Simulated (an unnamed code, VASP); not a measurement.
## Cross-check of CdHgSeO between VASP and the unnamed code

Wanted: the spread between two codes on one cell, functional and k mesh. The cell is invented: As first built, before any earlier steps moved the atoms: it takes the CdHgSe2 structure with some of its atoms replaced by other elements, volume scaled by an estimate. It may not be a known or stable phase. The cell comes out of the VASP series on this material, whose earlier steps may have relaxed, scaled or displaced it; both programs get it as it stands.

Program: the unnamed code. Level of theory: plane waves, with VASP 6.6.1 beside it; band structure at PBEsol with D4. Results are calculated unless marked as measured.

**1. The structure**

The structure is trigonal, space group R3m (No. 160). Conventional cell: a = 3.935 Å, b = 3.935 Å, c = 19.677 Å, α = 90.00°, β = 90.00°, γ = 120.00°. Nearest to Hg lie 3 O at 2.35 Å and 1 Se at 2.62 Å. Cd has 1 O at 2.15 Å and 3 Se at 2.57 Å nearest. Nearest to Se lie 3 Cd at 2.57 Å and 1 Hg at 2.62 Å. Nearest to O lie 1 Cd at 2.15 Å and 3 Hg at 2.35 Å. As first built, before any earlier steps moved the atoms: sites of the CdHgSe2 structure (space group 160) filled with other elements, volume scaled by an estimate. Farther neighbours and most contacts between anions are not listed.

Coordinates:

```xyz
4
Lattice="1.9677 1.1360 6.5589 -1.9677 1.1360 6.5589 0.0000 -2.2721 6.5589" Properties=species:S:1:pos:R:3 pbc="T T T"
Hg    0.0000    0.0000    0.2341
Cd    0.0000    0.0000    9.5285
Se    0.0000    0.0000   17.2938
O     0.0000    0.0000    7.3778
```

**2. VASP: band structure, PBEsol with D4**

Levels along a path test the potential and the projectors away from the mesh points.

Lines of VASP's logs that name or quote its potential files are left out.

The input, INCAR:

```
SYSTEM = CdHgSeO
PREC = Accurate
ENCUT = 520
EDIFF = 1E-06
NELM = 100
ISMEAR = -1
SIGMA = 0.05
LREAL = .FALSE.
ALGO = Normal
GGA = PS
IVDW = 13
NBANDS = 32
LORBIT = 11
LWAVE = .FALSE.
LCHARG = .FALSE.
KPAR = 2
```

The input, POSCAR:

```
CdHgSeO
1.0
    1.9676852509      1.1360435368      6.5588972915
   -1.9676852509      1.1360435368      6.5588972915
    0.0000000000     -2.2720870734      6.5588972915
Hg Cd Se O
1 1 1 1
Direct
    0.0118988369      0.0118988369      0.0118988369
    0.4842551277      0.4842551277      0.4842551277
    0.8788959588      0.8788959588      0.8788959588
    0.3749500766      0.3749500766      0.3749500766
```

The input, KPOINTS:

```
Automatic mesh
0
Gamma
6 6 6
0 0 0
```

The input, KPOINTS_OPT:

```
Line mode
16
Line-mode
Reciprocal
  0.00000000   0.00000000   0.00000000 GAMMA
  0.50000000   0.00000000   0.00000000 L

  0.50000000   0.00000000   0.00000000 L
  0.50000000   0.18666699  -0.18666699 B1

  0.81333301   0.50000000   0.18666699 B
  0.50000000   0.50000000   0.50000000 Z

  0.50000000   0.50000000   0.50000000 Z
  0.00000000   0.00000000   0.00000000 GAMMA

  0.00000000   0.00000000   0.00000000 GAMMA
  0.34333350   0.00000000  -0.34333350 X

  0.65666650   0.34333350   0.00000000 Q
  0.50000000   0.50000000   0.00000000 F

  0.50000000   0.50000000   0.00000000 F
  0.65666650   0.65666650   0.18666699 P1

  0.65666650   0.65666650   0.18666699 P1
  0.50000000   0.50000000   0.50000000 Z

  0.50000000   0.00000000   0.00000000 L
  0.81333301   0.34333350   0.34333350 P
```

PAW data sets: Hg, Cd, Se and O (PBE family, release 64).

Launch:

```bash
mpirun -np 2 vasp_std
```

Numbers of over 12 decimals in the logs are rounded to 6 here.

Log:

```text
[banner, memory and clock lines left out]
running    2 mpi-ranks, on    1 nodes
 distrk:  each k-point on    1 cores,    2 groups
 distr:  one band on    1 cores,    1 groups

 POSCAR found type information on POSCAR HgCdSeO
 POSCAR found :  4 types and       4 ions
|                                                                             |
|               ----> ADVICE to this user running VASP <----                  |
|                                                                             |
|     You enforced a specific xc type in the INCAR file but a different       |
|     [... a line on the potential file left out ...]
|     I HOPE YOU KNOW WHAT YOU ARE DOING!                                     |
|                                                                             |

 LDA part: xc-table for (Slater+PW92), standard interpolation
 POSCAR, INCAR and KPOINTS ok, starting setup
 FFT: planning ... GRIDC
 FFT: planning ... GRID_SOFT
 FFT: planning ... GRID
 WAVECAR not read
 entering main loop
       N       E                     dE             d eps       ncg     rms          rms(c)
DAV:   1     0.268207158656E+03    0.26821E+03   -0.17494E+04  2048   0.105E+03
DAV:   2    -0.250941056860E+00   -0.26846E+03   -0.25128E+03  2320   0.284E+02
DAV:   3    -0.142157738368E+02   -0.13965E+02   -0.13863E+02  2488   0.680E+01
DAV:   4    -0.142882726465E+02   -0.72499E-01   -0.72489E-01  2160   0.504E+00
DAV:   5    -0.142885724677E+02   -0.29982E-03   -0.29982E-03  2504   0.285E-01    0.130E+01
DAV:   6    -0.125833476046E+02    0.17052E+01   -0.56520E+00  2616   0.298E+01    0.108E+01
DAV:   7    -0.122205835869E+02    0.36276E+00   -0.24109E+00  2384   0.853E+00    0.658E+00
DAV:   8    -0.121839261296E+02    0.36657E-01   -0.31794E-01  2200   0.319E+00    0.118E+00
DAV:   9    -0.121844664476E+02   -0.54032E-03   -0.12395E-02  2472   0.840E-01    0.320E-01
DAV:  10    -0.121840716307E+02    0.39482E-03   -0.10416E-03  2264   0.189E-01    0.139E-01
DAV:  11    -0.121840934501E+02   -0.21819E-04   -0.40459E-04  2424   0.114E-01    0.420E-02
DAV:  12    -0.121840976268E+02   -0.41767E-05   -0.51040E-05  2432   0.518E-02    0.328E-02
DAV:  13    -0.121840951953E+02    0.24315E-05   -0.76906E-06  2368   0.184E-02    0.715E-03
DAV:  14    -0.121840960119E+02   -0.81661E-06   -0.34991E-06  2344   0.957E-03
   1 F= -.12879339E+02 E0= -.12875115E+02  d E =-.844811E-02
 Start KPOINTS_OPT (optional k-point list driver)
k-point batch [1-32\144]
       N       E                     dE             ncg
DAV:   1     0.307576963106E+04   -0.23791E+05     2048
DAV:   2    -0.537754932064E+04   -0.84533E+04     2320
DAV:   3    -0.578710960604E+04   -0.40956E+03     2512
DAV:   4    -0.578920711114E+04   -0.20975E+01     2232
DAV:   5    -0.578921632714E+04   -0.92160E-02     2536
DAV:   6    -0.578921640011E+04   -0.72974E-04     2208
DAV:   7    -0.578921640083E+04   -0.72540E-06     1904
[...]
k-point batch [129-144\144]
       N       E                     dE             ncg
DAV:   1     0.124632006048E+05   -0.16978E+05     1024
DAV:   2     0.824100805723E+04   -0.42222E+04     1160
DAV:   3     0.803677042668E+04   -0.20424E+03     1264
DAV:   4     0.803573400829E+04   -0.10364E+01     1040
DAV:   5     0.803572977783E+04   -0.42305E-02     1280
DAV:   6     0.803572974489E+04   -0.32934E-04     1088
DAV:   7     0.803572974457E+04   -0.31916E-06      936
```

From OUTCAR (step 2):

```text
ion  position               nearest neighbor table
   1  0.012  0.012  0.012-   4 2.35   4 2.35   4 2.35   3 2.62   2 3.56   2 3.56   2 3.56
   2  0.484  0.484  0.484-   4 2.15   3 2.57   3 2.57   3 2.57   1 3.56   1 3.56   1 3.56
   3  0.879  0.879  0.879-   2 2.57   2 2.57   2 2.57   1 2.62
   4  0.375  0.375  0.375-   2 2.15   1 2.35   1 2.35   1 2.35

  LATTYP: Found a trigonal (rhomboedric) cell.
 ALAT       =     6.9412905028
 COS(alpha) =     0.8392833708

 Subroutine GETGRP returns: Found  6 space group operations
 (whereof  6 operations were pure point group operations)

The static configuration has the point symmetry C_3v.

 Found     32 irreducible k-points:

   k-points           NKPTS =     32   k-points in BZ     NKDIM =     32   number of bands    NBANDS=     32

   dimension x,y,z NGX =    54 NGY =   54 NGZ =   54
   dimension x,y,z NGXF=   108 NGYF=  108 NGZF=  108

   ENCUT  =  520.0 eV  38.22 Ry    6.18 a.u.  12.91 12.91 12.91*2*pi/ulx,y,z

   NELECT =      36.0000    total number of electrons

 k-points in reciprocal lattice and weights: Automatic mesh
   0.00000000  0.00000000  0.00000000       0.005
   0.16666667 -0.00000000  0.00000000       0.028
   0.33333333 -0.00000000  0.00000000       0.028
   0.50000000 -0.00000000  0.00000000       0.014
   0.16666667  0.16666667  0.00000000       0.028
   0.33333333  0.16666667  0.00000000       0.056
   0.50000000  0.16666667  0.00000000       0.056
  -0.33333333  0.16666667  0.00000000       0.056
  -0.16666667  0.16666667  0.00000000       0.028
[...]
-0.33333333  0.50000000  0.33333333       0.028
   0.50000000  0.50000000  0.50000000       0.005

 average (electrostatic) potential at core
       1 -40.8621       2 -39.4278       3 -56.2390       4 -73.6589

 E-fermi :   1.3459

 k-point     1 :       0.0000    0.0000    0.0000
  band No.  band energies     occupation
    ...
     13      -3.9015      2.00000
     14      -0.5136      2.00000
     15       0.0345      2.00000
     16       0.0345      2.00000
     17       0.5792      2.00000
     18       1.4307      0.30967
     19       1.4307      0.30967
     20       4.6221      0.00000
     21       7.7372      0.00000
     22       8.6273      0.00000
    ...

 k-point     2 :       0.1667   -0.0000    0.0000
  band No.  band energies     occupation
    ...
     15      -0.2819      2.00000
     16      -0.1712      2.00000
     17       0.3756      2.00000
     18       1.1244      1.97643
     19       1.3844      0.63261
     20       5.6221      0.00000
     21       7.2208      0.00000
     22       8.0070      0.00000
     23       8.6081      0.00000
     24       8.8842      0.00000
    ...

 k-point     3 :       0.3333   -0.0000    0.0000
  band No.  band energies     occupation
    ...
     14      -2.0401      2.00000
     15      -1.5780      2.00000
     16      -0.6051      2.00000
     17      -0.2025      2.00000
     18       0.5703      2.00000
     19       2.6121      0.00000
     20       5.6105      0.00000
     21       6.1815      0.00000
     22       6.9983      0.00000
     23       8.7850      0.00000
    ...

  DFT-D4 for vdW energy calculation

  Edisp (eV):   -0.69524

  Total      -0.01770    -0.01770    -0.01117     0.00000    -0.00000     0.00000
  in kB      -0.32240    -0.32240    -0.20335     0.00000    -0.00000     0.00000
  external pressure =       -0.28 kB  Pullay stress =        0.00 kB

  energy-cutoff  :      520.00
  volume of cell :       87.97
      direct lattice vectors                 reciprocal lattice vectors
     1.967685251  1.136043537  6.558897292     0.254105681  0.146707992  0.050821551
    -1.967685251  1.136043537  6.558897292    -0.254105681  0.146707992  0.050821551
     0.000000000 -2.272087073  6.558897292     0.000000000 -0.293415985  0.050821551

 POSITION                                       TOTAL-FORCE (eV/Angst)
 -----------------------------------------------------------------------------------
      0.00000      0.00000      0.23413         0.000000     -0.000000     -0.003004
      0.00000      0.00000      9.52854         0.000000      0.000000      0.003376
      0.00000      0.00000     17.29376         0.000000      0.000000      0.003176
      0.00000      0.00000      7.37778         0.000000     -0.000000     -0.003548
 -----------------------------------------------------------------------------------
    total drift:                               -0.000000      0.000001      0.000409

  FREE ENERGIE OF THE ION-ELECTRON SYSTEM (eV)
  ---------------------------------------------------
  free  energy   TOTEN  =       -12.8793393909 eV

  energy  without entropy=      -12.8708912794  energy(sigma->0) =      -12.87511534

 total charge
# of ion       s       p       d       tot
------------------------------------------
    1        0.619   0.299   9.441  10.359
    2        0.451   0.359   9.565  10.376
    3        1.457   2.370   0.032   3.860
    4        1.577   3.257   0.000   4.834
--------------------------------------------------
tot          4.104   6.286  19.038  29.428

[... 3 further parts left out ...]
```

The run ends at a pressure of -0.03 GPa, with forces up to 0.0035 eV/Å.

[end of part 1 of 2]

[Lines on the potential files, build, host, timing and source positions are cut from VASP's logs without a mark.]

[Logs are printed without paths, hosts, clocks, repeated set-up lines and the standing remarks that a program may print on its own settings, such as how far it seeks lower states.]

[Hosts, paths, dates, database ids (printed as entryN), source tags and the programs' standing remarks are cut or masked in the printed files.]
